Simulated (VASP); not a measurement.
# Li3SbS4 (Pmn2_1) in VASP: single point with PBE

Aim: the single point of Li3SbS4 with PBE.

Everything below comes from runs of VASP 6.6.1. Logs are shortened: lines on timing, memory, paths and dates and some standing lists are left out, and cuts for length are marked.

## 1. Starting point

The structure is orthorhombic, space group Pmn2_1 (No. 31). Conventional cell: a = 7.960 Å, b = 6.849 Å, c = 6.414 Å, α = 90.00°, β = 90.00°, γ = 90.00°. Li (site symmetry m) has 4 S at 2.44 to 2.50 Å as nearest neighbours. Li (site symmetry 1) is surrounded by 4 S at 2.41 to 2.45 Å. Sb (site symmetry m) is surrounded by 4 S at 2.34 to 2.35 Å. S (site symmetry m) has 1 Sb at 2.34 Å and 3 Li at 2.43 to 2.47 Å as nearest neighbours. S (site symmetry m) is surrounded by 1 Sb at 2.35 Å and 3 Li at 2.41 to 2.44 Å. Around S (site symmetry 1) lie 1 Sb at 2.35 Å and 3 Li at 2.45 to 2.50 Å.

The cell comes from a database or a generator and needn't be the stable form of this composition.

## 2. Single point, PBE

INCAR

```
PREC = Accurate
ENCUT = 520
EDIFF = 1E-6
ISMEAR = 0
SIGMA = 0.1
LREAL = Auto
LASPH = True
NELM = 100
ALGO = Fast
ISIF = 2
LWAVE = False
LCHARG = True
GGA = PE
LELF = True
LVHAR = True
NBANDS = 52
```

KPOINTS

```
Automatic mesh
0
Gamma
  2 4 4
```

POSCAR

```
Li3SbS4
1.0
    7.9602810000      0.0000000000      0.0000000000
    0.0000000000      6.8494570000      0.0000000000
    0.0000000000      0.0000000000      6.4135660000
Li Sb S
6 2 8
Direct
    0.0000000000      0.1561960000      0.5034720000
    0.2450520000      0.3251040000      0.9964860000
    0.2549480000      0.6748960000      0.4964860000
    0.5000000000      0.8438040000      0.0034720000
    0.7450520000      0.6748960000      0.4964860000
    0.7549480000      0.3251040000      0.9964860000
    0.0000000000      0.8263660000      0.9953330000
    0.5000000000      0.1736340000      0.4953330000
    0.0000000000      0.1484450000      0.1191610000
    0.0000000000      0.8201690000      0.6289660000
    0.2414030000      0.6649930000      0.1155990000
    0.2585970000      0.3350070000      0.6155980000
    0.5000000000      0.1798310000      0.1289660000
    0.5000000000      0.8515550000      0.6191610000
    0.7414030000      0.3350070000      0.6155980000
    0.7585970000      0.6649930000      0.1155990000
```

Potentials or basis: VASP PAW PBE potentials, release 64 (Li_sv, Sb, S).

Started as:

```bash
> cat potpaw_PBE.64/Li_sv/POTCAR potpaw_PBE.64/Sb/POTCAR potpaw_PBE.64/S/POTCAR > POTCAR
> mpirun -np 1 vasp_std > vasp.out
```

OUTCAR:

```text
PREC = Accurate
   ENCUT = 520
   EDIFF = 1E-6
   ISMEAR = 0
   LREAL = Auto
   LASPH = True
   NELM = 100
   ISIF = 2
   GGA = PE

 ion  position               nearest neighbor table
   1  0.000  0.156  0.503-  10 2.44   9 2.47  12 2.50  15 2.50
   2  0.245  0.325  0.996-  13 2.41   9 2.43  12 2.45  11 2.45
   3  0.255  0.675  0.496-  10 2.41  14 2.43  11 2.45  12 2.45
   4  0.500  0.844  0.003-  13 2.44  14 2.47  11 2.50  16 2.50
   5  0.745  0.675  0.496-  10 2.41  14 2.43  16 2.45  15 2.45
   6  0.755  0.325  0.996-  13 2.41   9 2.43  15 2.45  16 2.45
[... 8 lines left out ...]
  15  0.741  0.335  0.616-   8 2.35   6 2.45   5 2.45   1 2.50
  16  0.759  0.665  0.116-   7 2.35   5 2.45   6 2.45   4 2.50

  LATTYP: Found a simple orthorhombic cell.
 ALAT       =     6.4135660000
 B/A-ratio  =     1.0679639065
 C/A-ratio  =     1.2411630285

  Lattice vectors:

 A1 = (   0.0000000000,   0.0000000000,  -6.4135660000)
 A2 = (   0.0000000000,   6.8494570000,   0.0000000000)
 A3 = (   7.9602810000,   0.0000000000,   0.0000000000)

Analysis of symmetry for initial positions (statically):
=====================================================================
 Subroutine PRICEL returns:
 Original cell was already a primitive cell.

 Routine SETGRP: Setting up the symmetry group for a
 simple orthorhombic supercell.

 Subroutine GETGRP returns: Found  4 space group operations
 (whereof  2 operations were pure point group operations)
 out of a pool of  8 trial point group operations.

The static configuration has the point symmetry C_1h.
 The point group associated with its full space group is C_2v.

Analysis of symmetry for dynamics (positions and initial velocities):
=====================================================================
 Subroutine PRICEL returns:
 Original cell was already a primitive cell.

 Routine SETGRP: Setting up the symmetry group for a
 simple orthorhombic supercell.

 Subroutine GETGRP returns: Found  4 space group operations
 (whereof  2 operations were pure point group operations)
 out of a pool of  8 trial point group operations.

The dynamic configuration has the point symmetry C_1h.
 The point group associated with its full space group is C_2v.

 Subroutine INISYM returns: Found  4 space group operations
 (whereof  2 operations are pure point group operations),
 and found     1 'primitive' translations

----------------------------------------------------------------------------------------

                                     Primitive cell

  volume of cell :     349.6907

  direct lattice vectors                    reciprocal lattice vectors
     7.960281000  0.000000000  0.000000000     0.125623706  0.000000000  0.000000000
     0.000000000  6.849457000  0.000000000     0.000000000  0.145996975  0.000000000
     0.000000000  0.000000000  6.413566000     0.000000000  0.000000000  0.155919499

  length of vectors
     7.960281000  6.849457000  6.413566000     0.125623706  0.145996975  0.155919499

  position of ions in fractional coordinates (direct lattice)
     0.000000000  0.156196000  0.503472000
     0.245052000  0.325104000  0.996486000
     0.254948000  0.674896000  0.496486000
     0.500000000  0.843804000  0.003472000
     0.745052000  0.674896000  0.496486000
     0.754948000  0.325104000  0.996486000
[... 8 lines left out ...]
     0.741403000  0.335007000  0.615598000
     0.758597000  0.664993000  0.115599000

  ion indices of the primitive-cell ions
   primitive index   ion index
                 1           1
                 2           2
                 3           3
                 4           4
                 5           5
                 6           6
[... 8 lines left out ...]
                15          15
                16          16

----------------------------------------------------------------------------------------

 KPOINTS: Automatic mesh

Automatic generation of k-mesh.
 Grid dimensions read from file:
 generate k-points for:    2    4    4

 Generating k-lattice:

  Cartesian coordinates                     Fractional coordinates (reciprocal lattice)
     0.062811853  0.000000000  0.000000000     0.500000000  0.000000000  0.000000000
     0.000000000  0.036499244  0.000000000     0.000000000  0.250000000  0.000000000
     0.000000000  0.000000000  0.038979875     0.000000000  0.000000000  0.250000000

  Length of vectors
     0.062811853  0.036499244  0.038979875

  Shift w.r.t. Gamma in fractional coordinates (k-lattice)
     0.000000000  0.000000000  0.000000000

 Subroutine IBZKPT returns following result:
 ===========================================

 Found     18 irreducible k-points:

 Following reciprocal coordinates:
            Coordinates               Weight
  0.000000  0.000000  0.000000      1.000000
  0.500000  0.000000  0.000000      1.000000
  0.000000  0.250000  0.000000      2.000000
  0.500000  0.250000  0.000000      2.000000
  0.000000  0.500000  0.000000      1.000000
  0.500000  0.500000  0.000000      1.000000
[... 10 lines left out ...]
  0.000000  0.500000  0.500000      1.000000
  0.500000  0.500000  0.500000      1.000000
   k-points           NKPTS =     18   k-points in BZ     NKDIM =     18   number of bands    NBANDS=     52
   number of dos      NEDOS =    301   number of ions     NIONS =     16
   total plane-waves  NPLWV = 155520
   dimension x,y,z NGX =    60 NGY =   54 NGZ =   48
   dimension x,y,z NGXF=   120 NGYF=  108 NGZF=   96
   ions per type =               6   2   8
   NGX,Y,Z   is equivalent  to a cutoff of  12.53, 13.11, 12.44 a.u.
   NGXF,Y,Z  is equivalent  to a cutoff of  25.06, 26.21, 24.88 a.u.
 SYSTEM =  unknown system
   PREC   = accura    normal or accurate (medium, high low for compatibility)
   ISTART =      0    job   : 0-new  1-cont  2-samecut
   ICHARG =      2    charge: 1-file 2-atom 10-const
   ISPIN  =      1    spin polarized calculation?
   LNONCOLLINEAR =      F non collinear calculations
   LSORBIT =      F    spin-orbit coupling
   LASPH  =      T    aspherical Exc in radial PAW
   ENCUT  =  520.0 eV  38.22 Ry    6.18 a.u.  14.80 12.74 11.92*2*pi/ulx,y,z
   NELM   =    100;   NELMIN=  2; NELMDL= -5     # of ELM steps
   EDIFF  = 0.1E-05   stopping-criterion for ELM
   LREAL  =      T    real-space projection
   EDIFFG = 0.1E-04   stopping-criterion for IOM
   NSW    =      0    number of steps for IOM
   IBRION =     -1    ionic relax: 0-MD 1-quasi-New 2-CG
   NFREE  =      0    steps in history (QN), initial steepest desc. (CG)
   ISIF   =      2    stress and relaxation
   ISYM   =      2    0-nonsym 1-usesym 2-fastsym
   POTIM  = 0.5000    time-step for ionic-motion
   TEBEG  =    0.0;   TEEND  =   0.0 temperature during run
   PSTRESS=    0.0 pullay stress
   NELECT =      76.0000    total number of electrons
   NUPDOWN=      -1.0000    fix difference up-down
   EMIN   =  10.00;   EMAX   =-10.00  energy-range for DOS
   EFERMI =   0.00;   METHOD = LEGACY
   ISMEAR =     0;   SIGMA  =   0.10  broadening in eV -4-tet -1-fermi 0-gaus
   EFERMI_NEDOS =   21; number of points for ismear=-14 and -15
   IALGO  =     68    algorithm
   IMIX   =      4    mixing-type and parameters
     AMIX     =   0.40;   BMIX     =  1.00
     AMIX_MAG =   1.60;   BMIX_MAG =  1.00
  volume/ion in A,a.u.               =      21.86       147.49
  Fermi-wavevector in a.u.,A,eV,Ry     =   0.984278  1.860017 13.181380  0.968804
  Thomas-Fermi vector in A             =   2.115499
   LORBIT       =      0    0 simple, 1 ext, 2 COOP (PROOUT), +10 PAW based schemes
   GGA     = PE    functional components
   LHFCALC =     F    Hartree Fock is set to
   AEXX    =    0.0000 exact exchange contribution
   IVDW    =     0    specifies the selected vdW correction
   LEPSILON=     F    determine dielectric tensor
   LRPA    =     F    only Hartree local field effects (RPA)
 non-spin polarized calculation
 RMM-DIIS sequential band-by-band and
 Gauss-broadening in eV      SIGMA  =   0.10
  energy-cutoff  :      520.00
  volume of cell :      349.69
 maximum number of plane-waves:      9456
 NGX is ok and might be reduce to    60
   NGX = 29   NGY = 25   NGZ = 23

 number of electron      76.0000033 magnetization

 Free energy of the ion-electron system (eV)
  ---------------------------------------------------
  ext. energy  EPLUGINS =         0.00000000
  ---------------------------------------------------
  free energy    TOTEN  =       -66.42013903 eV

  energy without entropy =      -66.42013903  energy(sigma->0) =      -66.42013903

 E-fermi :   1.9786     XC(G=0):  -8.2331

 val. band max:        1.5443978680   @ k =   0.0000   0.5000   0.0000
 cond. band min:       3.8745436493   @ k =   0.0000   0.5000   0.0000
 fundamental gap:      2.3301457813
 Fermi energy:         1.9785812157

 k-point     1 :       0.0000    0.0000    0.0000
  band No.  band energies     occupation
      1     -42.4764      2.00000
      2     -42.4763      2.00000
      3     -42.2844      2.00000
      4     -42.2841      2.00000
      5     -42.2841      2.00000
      6     -42.2837      2.00000
[... 42 lines left out ...]
     49       8.1943      0.00000
     50       8.3735      0.00000

 k-point     2 :       0.5000    0.0000    0.0000
  band No.  band energies     occupation
      1     -42.4764      2.00000
      2     -42.4763      2.00000
      3     -42.2843      2.00000
      4     -42.2843      2.00000
      5     -42.2839      2.00000
      6     -42.2839      2.00000
[... 42 lines left out ...]
     49       8.5426      0.00000
     50       8.5575      0.00000

 k-point     3 :       0.0000    0.2500    0.0000
  band No.  band energies     occupation
      1     -42.4764      2.00000
      2     -42.4763      2.00000
      3     -42.2844      2.00000
      4     -42.2841      2.00000
      5     -42.2841      2.00000
      6     -42.2838      2.00000
[... 784 lines left out ...]
     49       8.6978      0.00000
     50       8.8636      0.00000

 k-point    18 :       0.5000    0.5000    0.5000
  band No.  band energies     occupation
      1     -42.4764      2.00000
      2     -42.4763      2.00000
      3     -42.2842      2.00000
      4     -42.2841      2.00000
      5     -42.2841      2.00000
      6     -42.2840      2.00000
[... 42 lines left out ...]
     49       8.4115      0.00000
     50       8.4132      0.00000
 [bands above 50 left out]

------------------------ aborting loop because EDIFF is reached ----------------------------------------

  FORCE on cell =-STRESS in cart. coord.  units (eV):
  Direction    XX          YY          ZZ          XY          YZ          ZX
  --------------------------------------------------------------------------------------
  -------------------------------------------------------------------------------------
  Total        2.8887347      2.7055773      2.7376458      0.0000000      0.0000000      0.0000000
  in kB       13.2353104     12.3961383     12.5430665      0.0000000      0.0000000      0.0000000
  external PRESSURE =      12.7248384 kB  Pullay stress =       0.0000000 kB

 VOLUME and BASIS-vectors are now :
 -----------------------------------------------------------------------------
  energy-cutoff  :      520.00
  volume of cell :      349.69
      direct lattice vectors                 reciprocal lattice vectors
     7.960281000  0.000000000  0.000000000     0.125623706  0.000000000  0.000000000
     0.000000000  6.849457000  0.000000000     0.000000000  0.145996975  0.000000000
     0.000000000  0.000000000  6.413566000     0.000000000  0.000000000  0.155919499

 POSITION                                       TOTAL-FORCE (eV/Angst)
 -----------------------------------------------------------------------------------
      0.00000      1.06986      3.22905         0.000000     -0.018434      0.003407
      1.95068      2.22679      6.39103         0.022027     -0.007100      0.018555
      2.02946      4.62267      3.18425        -0.022027      0.007100      0.018555
      3.98014      5.77960      0.02227         0.000000      0.018434      0.003407
      5.93082      4.62267      3.18425         0.022027      0.007100      0.018555
      6.00960      2.22679      6.39103        -0.022027     -0.007100      0.018555
[... 8 lines left out ...]
      5.90178      2.29462      3.94818         0.202250      0.129764      0.085776
      6.03865      4.55484      0.74140        -0.202250     -0.129764      0.085776
 -----------------------------------------------------------------------------------
    total drift:                                0.000000     -0.000001     -0.027989

  FREE ENERGIE OF THE ION-ELECTRON SYSTEM (eV)
  ---------------------------------------------------
  free  energy   TOTEN  =       -66.4201390261 eV

  energy  without entropy=      -66.4201390261  energy(sigma->0) =      -66.42013903
```

Wall time 13 min (1 thread of Intel Xeon Platinum 8488C (Sapphire Rapids), shared host); peak memory 0.49 GiB.

What came out:

```yaml
Free_energy: -66.4201 eV
Largest_force: 0.268 eV/Å
Band_gap_on_the_k_mesh: 2.33 eV, direct
```

Forces in eV/Å, atoms in the order of the input:
```
Li   0.000 -0.018  0.003
Li   0.022 -0.007  0.019
Li  -0.022  0.007  0.019
Li   0.000  0.018  0.003
Li   0.022  0.007  0.019
Li  -0.022 -0.007  0.019
Sb   0.000  0.034 -0.033
Sb   0.000 -0.034 -0.033
S    0.000  0.253  0.089
S    0.000 -0.019 -0.268
S    0.202 -0.130  0.086
S   -0.202  0.130  0.086
S    0.000  0.019 -0.268
S    0.000 -0.253  0.089
S    0.202  0.130  0.086
S   -0.202 -0.130  0.086
```

Levels at points of the mesh, in eV from the valence-band top:
| k point | band 36 | band 37 | band 38 | band 39 | band 40 | band 41 |
| --- | --- | --- | --- | --- | --- | --- |
| (0.00, 0.00, 0.00) | -0.04 | -0.03 | 0.00 | 2.34 | 2.57 | 4.22 |
| (0.50, 0.00, 0.00) | -0.31 | -0.16 | -0.16 | 2.86 | 2.86 | 4.32 |
| (0.00, 0.50, 0.00) | -0.21 | -0.17 | 0.00 | 2.33 | 2.59 | 4.32 |
| (0.50, 0.50, 0.00) | -0.35 | -0.25 | -0.25 | 2.82 | 2.82 | 4.47 |
| (0.00, 0.00, 0.50) | -0.19 | -0.13 | -0.13 | 2.37 | 2.37 | 4.12 |
| (0.50, 0.00, 0.50) | -0.30 | -0.22 | -0.22 | 2.69 | 2.69 | 4.54 |
| (0.00, 0.50, 0.50) | -0.39 | -0.27 | -0.27 | 2.37 | 2.37 | 4.16 |
| (0.50, 0.50, 0.50) | -0.43 | -0.27 | -0.27 | 2.70 | 2.70 | 4.36 |

Caveat: the cutoff is under 1.25 times the usual one of these potentials, so pressure, stress and relaxed cells hold a basis-set (Pulay) error; spin-orbit coupling is left out, which moves the levels of the heavy elements. A k mesh can miss the band edges.
